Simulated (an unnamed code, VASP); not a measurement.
## ZrO2 in two plane-wave programs

Wanted: the spread between two codes on one cell, functional and k mesh. The cell is a member of a volume series, scaled by 0.98 from a relaxed one, so a pressure remains.

Program: the unnamed code. Level of theory: plane waves, with VASP 6.6.1 beside it; zone-centre phonons at LDA. Results are calculated unless marked as measured.

## (1) The starting structure

It takes space group Fm-3m (No. 225, cubic). Conventional cell: a = 4.997 Å, b = 4.997 Å, c = 4.997 Å, α = 90.00°, β = 90.00°, γ = 90.00°. Nearest to Zr lie 8 O at 2.16 Å. O has 4 Zr at 2.16 Å nearest. Farther neighbours and most contacts between anions are not listed.

As a file:

```
Zr O
1.0
     0.00000    2.49858    2.49858
     2.49858    0.00000    2.49858
     2.49858    2.49858    0.00000
Zr O
1 2
Direct
  0.00000 0.00000 0.00000
  0.25000 0.25000 0.25000
  0.75000 0.75000 0.75000
```

## (2) VASP: zone-centre phonons, LDA, volume scaled by 0.98

Second derivatives magnify differences that forces hide, and they need a tight electronic threshold.

Lines of VASP's logs that name or quote its potential files are left out.

Input file INCAR:

```
SYSTEM = ZrO2
PREC = Accurate
ENCUT = 560
EDIFF = 1E-08
NELM = 100
ISMEAR = 0
SIGMA = 0.03
LREAL = .FALSE.
ALGO = Normal
GGA = CA
NBANDS = 18
LASPH = .TRUE.
LORBIT = 11
LWAVE = .FALSE.
LCHARG = .FALSE.
KPAR = 4
IBRION = 8
LEPSILON = .TRUE.
LPEAD = .TRUE.
ISIF = 2
```

Input file POSCAR:

```
ZrO2
1.0
    0.0000000000      2.4985815601      2.4985815601
    2.4985815601      0.0000000000      2.4985815601
    2.4985815601      2.4985815601      0.0000000000
Zr O
1 2
Direct
    0.0000000000      0.0000000000      0.0000000000
    0.2500000000      0.2500000000      0.2500000000
    0.7500000000      0.7500000000      0.7500000000
```

Input file KPOINTS:

```
Automatic mesh
0
Gamma
14 14 14
0 0 0
```

Potentials, in the order of the species: Zr_sv and O (LDA family, release 64).

Started as:

```
mpirun -np 4 vasp_std
```

Numbers of over 12 decimals in the logs are rounded to 6 here.

Log:

```text
[banner, memory and clock lines left out]
running    4 mpi-ranks, on    1 nodes
 distrk:  each k-point on    1 cores,    4 groups
 distr:  one band on    1 cores,    1 groups

 POSCAR found type information on POSCAR ZrO
 POSCAR found :  2 types and       3 ions
 LDA part: xc-table for (Slater(with rela. corr.)+CA(PZ))
 , standard interpolation
 POSCAR, INCAR and KPOINTS ok, starting setup
 FFT: planning ... GRIDC
 FFT: planning ... GRID_SOFT
 FFT: planning ... GRID
 WAVECAR not read
 entering main loop
       N       E                     dE             d eps       ncg     rms          rms(c)
DAV:   1     0.192710064476E+03    0.19271E+03   -0.15233E+04  3744   0.146E+03
DAV:   2    -0.280112300125E+02   -0.22072E+03   -0.21547E+03  4630   0.372E+02
DAV:   3    -0.371095116072E+02   -0.90983E+01   -0.90603E+01  4940   0.735E+01
DAV:   4    -0.374438103758E+02   -0.33430E+00   -0.33406E+00  5096   0.109E+01
DAV:   5    -0.374495759452E+02   -0.57656E-02   -0.57653E-02  4768   0.144E+00    0.275E+01
DAV:   6    -0.314967954021E+02    0.59528E+01   -0.24284E+01  3892   0.414E+01    0.102E+01
DAV:   7    -0.314174247633E+02    0.79371E-01   -0.13003E+00  5054   0.830E+00    0.793E+00
DAV:   8    -0.313612669853E+02    0.56158E-01   -0.23114E-01  3870   0.448E+00    0.116E+00
DAV:   9    -0.313562392492E+02    0.50277E-02   -0.33197E-02  4234   0.133E+00    0.480E-01
DAV:  10    -0.313562535006E+02   -0.14251E-04   -0.43933E-03  3894   0.674E-01    0.249E-01
DAV:  11    -0.313561812351E+02    0.72265E-04   -0.96207E-04  3792   0.306E-01    0.872E-02
DAV:  12    -0.313561494897E+02    0.31745E-04   -0.11526E-04  4026   0.960E-02    0.652E-03
DAV:  13    -0.313561495888E+02   -0.99170E-07   -0.37581E-06  4406   0.178E-02    0.518E-03
DAV:  14    -0.313561495002E+02    0.88647E-07   -0.35817E-07  4832   0.466E-03    0.431E-03
DAV:  15    -0.313561494816E+02    0.18565E-07   -0.58653E-08  4090   0.241E-03    0.419E-04
DAV:  16    -0.313561494814E+02    0.23601E-09   -0.30079E-09  1888   0.465E-04
   1 F= -.31356149E+02 E0= -.31356149E+02  d E =-.516115E-21
 Linear response reoptimize wavefunctions to high precision
DAV:   1    -0.313561494815E+02   -0.60481E-10   -0.20310E-09  3014   0.315E-04
DAV:   2    -0.313561494814E+02    0.10914E-10   -0.99118E-11  1884   0.690E-05
 Linear response to external field (no local field effect), progress :
  Direction:   1
       N       E                     dE             d eps       ncg     rms          rms(c)
RMM:   1    -0.420770623474E+00   -0.42077E+00   -0.17266E+00  4843   0.392E+00
RMM:   2    -0.438947625530E+00   -0.18177E-01   -0.37403E-02  4902   0.879E-01
RMM:   3    -0.442374893751E+00   -0.34273E-02   -0.17864E-02  5520   0.348E-01
RMM:   4    -0.442846641575E+00   -0.47175E-03   -0.30164E-03  5637   0.138E-01
RMM:   5    -0.442933883682E+00   -0.87242E-04   -0.60444E-04  5492   0.558E-02
RMM:   6    -0.442951261648E+00   -0.17378E-04   -0.17458E-04  5321   0.252E-02
RMM:   7    -0.442954979256E+00   -0.37176E-05   -0.25711E-04  5202   0.117E-02
RMM:   8    -0.442956402833E+00   -0.14236E-05   -0.21374E-04  5200   0.596E-03
RMM:   9    -0.442956881215E+00   -0.47838E-06   -0.12774E-04  5185   0.317E-03
RMM:  10    -0.442957097995E+00   -0.21678E-06   -0.84822E-05  5015   0.178E-03
RMM:  11    -0.442957179611E+00   -0.81616E-07   -0.52953E-05  4525   0.101E-03
RMM:  12    -0.442957214844E+00   -0.35233E-07   -0.34919E-05  3777   0.612E-04
RMM:  13    -0.442957229168E+00   -0.14324E-07   -0.22368E-05  3281   0.378E-04
RMM:  14    -0.442957234840E+00   -0.56722E-08   -0.14763E-05  2721   0.249E-04
[...]
RMM:  18    -0.442957237315E+00    0.25643E-09   -0.26930E-06  1105   0.775E-05
RMM:  19    -0.442957237192E+00    0.12291E-09   -0.17380E-06   903   0.658E-05
RMM:  20    -0.442957236961E+00    0.23109E-09   -0.11555E-06   797   0.587E-05
RMM:  21    -0.442957236766E+00    0.19448E-09   -0.74235E-07   711   0.538E-05
RMM:  22    -0.442957236633E+00    0.13351E-09   -0.49633E-07   614   0.508E-05
RMM:  23    -0.442957236553E+00    0.79499E-10   -0.30958E-07   576   0.489E-05
RMM:  24    -0.442957236481E+00    0.72340E-10   -0.20822E-07   515   0.475E-05
RMM:  25    -0.442957236436E+00    0.44981E-10   -0.12975E-07   449   0.465E-05
 change of polarisation eV/A/(eV/A) component  1 :     0.886     0.002    -0.025
 dielectric tensor                  component  1 :     6.139     0.009    -0.144
 Linear response to external field (no local field effect), progress :
  Direction:   2
       N       E                     dE             d eps       ncg     rms          rms(c)
RMM:   1    -0.373194990233E+00   -0.37319E+00   -0.14838E+00  4809   0.382E+00
RMM:   2    -0.387635322288E+00   -0.14440E-01   -0.29482E-02  4850   0.838E-01
[...]
RMM:   3    -0.420380987849E+00    0.75871E-02   -0.17566E-02 14192   0.787E-01    0.516E-01
RMM:   4    -0.427143652974E+00   -0.67627E-02   -0.92973E-03 16975   0.736E-01    0.117E-01
RMM:   5    -0.430153476850E+00   -0.30098E-02   -0.26404E-03 18335   0.246E-01    0.273E-02
RMM:   6    -0.430641808112E+00   -0.48833E-03   -0.64249E-04 20278   0.999E-02    0.164E-02
RMM:   7    -0.430836604683E+00   -0.19480E-03   -0.27403E-04 20057   0.440E-02    0.531E-03
RMM:   8    -0.430804183625E+00    0.32421E-04   -0.17385E-04 20594   0.196E-02    0.391E-03
[...]
RMM:  11    -0.430834148295E+00   -0.24788E-05   -0.26674E-05 21331   0.234E-03    0.269E-04
RMM:  12    -0.430835274022E+00   -0.11257E-05   -0.17306E-05 21389   0.126E-03    0.733E-05
RMM:  13    -0.430835847776E+00   -0.57375E-06   -0.10779E-05 20892   0.671E-04    0.262E-05
RMM:  14    -0.430836090374E+00   -0.24260E-06   -0.68629E-06 18348   0.366E-04    0.484E-06
 change of polarisation eV/A/(eV/A) component  2 :     0.004     0.827    -0.002
 dielectric tensor                  component  2 :     0.023     5.800    -0.009
 Linear response to external field, progress :
  Direction:   3
       N       E                     dE             d eps       ncg     rms          rms(c)
RMM:   1    -0.413409259725E+00   -0.41341E+00   -0.17002E+00 11066   0.389E+00
RMM:   2    -0.427958119509E+00   -0.14549E-01   -0.32583E-02 11143   0.846E-01    0.938E-01
RMM:   3    -0.420370759495E+00    0.75874E-02   -0.17585E-02 14205   0.787E-01    0.516E-01
RMM:   4    -0.427132367581E+00   -0.67616E-02   -0.93058E-03 17000   0.736E-01    0.117E-01
RMM:   5    -0.430145958491E+00   -0.30136E-02   -0.26542E-03 18317   0.246E-01    0.273E-02
RMM:   6    -0.430633958826E+00   -0.48800E-03   -0.65524E-04 20278   0.100E-01    0.164E-02
RMM:   7    -0.430829274308E+00   -0.19532E-03   -0.22071E-04 20065   0.441E-02    0.530E-03
RMM:   8    -0.430796347765E+00    0.32927E-04   -0.14558E-04 20604   0.197E-02    0.391E-03
RMM:   9    -0.430819352951E+00   -0.23005E-04   -0.86056E-05 21203   0.988E-03    0.161E-03
RMM:  10    -0.430833739676E+00   -0.14387E-04   -0.54178E-05 21769   0.485E-03    0.423E-04
RMM:  11    -0.430835916683E+00   -0.21770E-05   -0.32368E-05 21348   0.233E-03    0.266E-04
RMM:  12    -0.430836950860E+00   -0.10342E-05   -0.21166E-05 21382   0.126E-03    0.777E-05
RMM:  13    -0.430837533463E+00   -0.58260E-06   -0.13349E-05 20850   0.675E-04    0.300E-05
RMM:  14    -0.430837855166E+00   -0.32170E-06   -0.86113E-06 18558   0.375E-04    0.919E-06
 change of polarisation eV/A/(eV/A) component  3 :     0.000     0.005     0.827
 dielectric tensor                  component  3 :     0.000     0.028     5.800
 Linear response DOF=           2
 Linear response progress:
  Degree of freedom:   1/  2
       N       E                     dE             d eps       ncg     rms          rms(c)
RMM:   1    -0.708859072298E+00   -0.70886E+00    0.18598E+00 10953   0.122E+01
RMM:   2    -0.663893392301E+00    0.44966E-01   -0.98848E-02 13571   0.221E+00    0.208E-01
RMM:   3    -0.665916664277E+00   -0.20233E-02   -0.30831E-02 16090   0.645E-01    0.784E-02
RMM:   4    -0.667603514728E+00   -0.16869E-02   -0.91063E-03 20563   0.276E-01    0.441E-02
RMM:   5    -0.667923581451E+00   -0.32007E-03   -0.67235E-04 20451   0.977E-02    0.124E-02
RMM:   6    -0.667905970470E+00    0.17611E-04   -0.12876E-04 21241   0.419E-02    0.320E-03
RMM:   7    -0.667888286323E+00    0.17684E-04   -0.33158E-05 21490   0.190E-02    0.151E-03
RMM:   8    -0.667886998870E+00    0.12875E-05   -0.13941E-05 21666   0.914E-03    0.137E-03
RMM:   9    -0.667886581849E+00    0.41702E-06   -0.91898E-06 20892   0.518E-03    0.252E-04
RMM:  10    -0.667886275545E+00    0.30630E-06   -0.66851E-06 22255   0.283E-03    0.164E-04
RMM:  11    -0.667886242105E+00    0.33440E-07   -0.45089E-06 22859   0.169E-03    0.163E-04
RMM:  12    -0.667886754322E+00   -0.51222E-06   -0.38248E-06 22468   0.104E-03    0.147E-04
RMM:  13    -0.667884935589E+00    0.18187E-05   -0.30045E-06 21216   0.736E-04    0.206E-04
RMM:  14    -0.667888472089E+00   -0.35365E-05   -0.21913E-06 19599   0.640E-04    0.926E-05
[...]
RMM:  20    -0.667890607049E+00    0.27523E-07   -0.49110E-07 21282   0.824E-05    0.216E-06
RMM:  21    -0.667890547969E+00    0.59080E-07   -0.33248E-07 21136   0.640E-05    0.344E-06
RMM:  22    -0.667890617663E+00   -0.69694E-07   -0.29651E-07 20032   0.490E-05    0.299E-06
RMM:  23    -0.667890645575E+00   -0.27912E-07   -0.20353E-07 19403   0.378E-05    0.310E-06
RMM:  24    -0.667890801698E+00   -0.15612E-06   -0.18528E-07 18358   0.334E-05    0.193E-06
RMM:  25    -0.667890763892E+00    0.37806E-07   -0.12456E-07 16770   0.238E-05    0.998E-07
RMM:  26    -0.667890767608E+00   -0.37159E-08   -0.11380E-07 12068   0.182E-05    0.160E-06
RMM:  27    -0.667890761520E+00    0.60888E-08   -0.76152E-08 11152   0.145E-05    0.225E-06
 first order change of Fermi-energy   0.26273E-02
 force on displaced ion       1 direction 1 :  -7.255   0.000   0.000
 Born effective charge ion    1 direction 1 :   5.748   0.000   0.000
 Linear response progress:
  Degree of freedom:   2/  2
       N       E                     dE             d eps       ncg     rms          rms(c)
RMM:   1    -0.371639890473E+00   -0.37164E+00    0.16401E-01 35067   0.357E+00
RMM:   2    -0.357946458801E+00    0.13693E-01   -0.10984E-02 28820   0.689E-01    0.224E-01
RMM:   3    -0.359408199082E+00   -0.14617E-02   -0.24398E-03 31135   0.264E-01    0.120E-01
RMM:   4    -0.361291639168E+00   -0.18834E-02   -0.92310E-04 30538   0.181E-01    0.241E-02
RMM:   5    -0.361409751346E+00   -0.11811E-03   -0.34734E-04 36560   0.652E-02    0.681E-03
RMM:   6    -0.361441303376E+00   -0.31552E-04   -0.44835E-05 37810   0.241E-02    0.456E-03
RMM:   7    -0.361423823726E+00    0.17480E-04   -0.93161E-06 36848   0.110E-02    0.129E-03
RMM:   8    -0.361436213987E+00   -0.12390E-04   -0.41779E-06 37829   0.508E-03    0.666E-04
RMM:   9    -0.361441179860E+00   -0.49659E-05   -0.26558E-06 39097   0.250E-03    0.235E-04
RMM:  10    -0.361440554560E+00    0.62530E-06   -0.22266E-06 39889   0.121E-03    0.743E-05
RMM:  11    -0.361440099506E+00    0.45505E-06   -0.90307E-07 40515   0.612E-04    0.473E-05
RMM:  12    -0.361440308106E+00   -0.20860E-06   -0.88500E-07 39582   0.305E-04    0.217E-05
RMM:  13    -0.361440377476E+00   -0.69369E-07   -0.15277E-07 40986   0.162E-04    0.108E-05
RMM:  14    -0.361440382111E+00   -0.46347E-08   -0.23379E-07 40131   0.867E-05    0.713E-06
RMM:  15    -0.361440399388E+00   -0.17278E-07   -0.60341E-08 39507   0.474E-05    0.357E-06
RMM:  16    -0.361440419316E+00   -0.19927E-07   -0.75190E-08 38436   0.275E-05    0.110E-06
RMM:  17    -0.361440419775E+00   -0.45976E-09   -0.15215E-08 38445   0.154E-05    0.792E-07
 first order change of Fermi-energy  -0.14281E-02
 force on displaced ion       2 direction 1 : -12.364  -0.000  -0.000
 Born effective charge ion    2 direction 1 :  -2.874   0.000   0.000
 Born effective charges drift removed
 Linear response finished
```

[end of part 1 of 2]

[Lines on the potential files, build, host, timing and source positions are cut from VASP's logs without a mark.]

[Logs are printed without paths, hosts, clocks, repeated set-up lines and the standing remarks that a program may print on its own settings, such as how far it seeks lower states.]

[Hosts, paths, dates, database ids (printed as entryN), source tags and the programs' standing remarks are cut or masked in the printed files.]
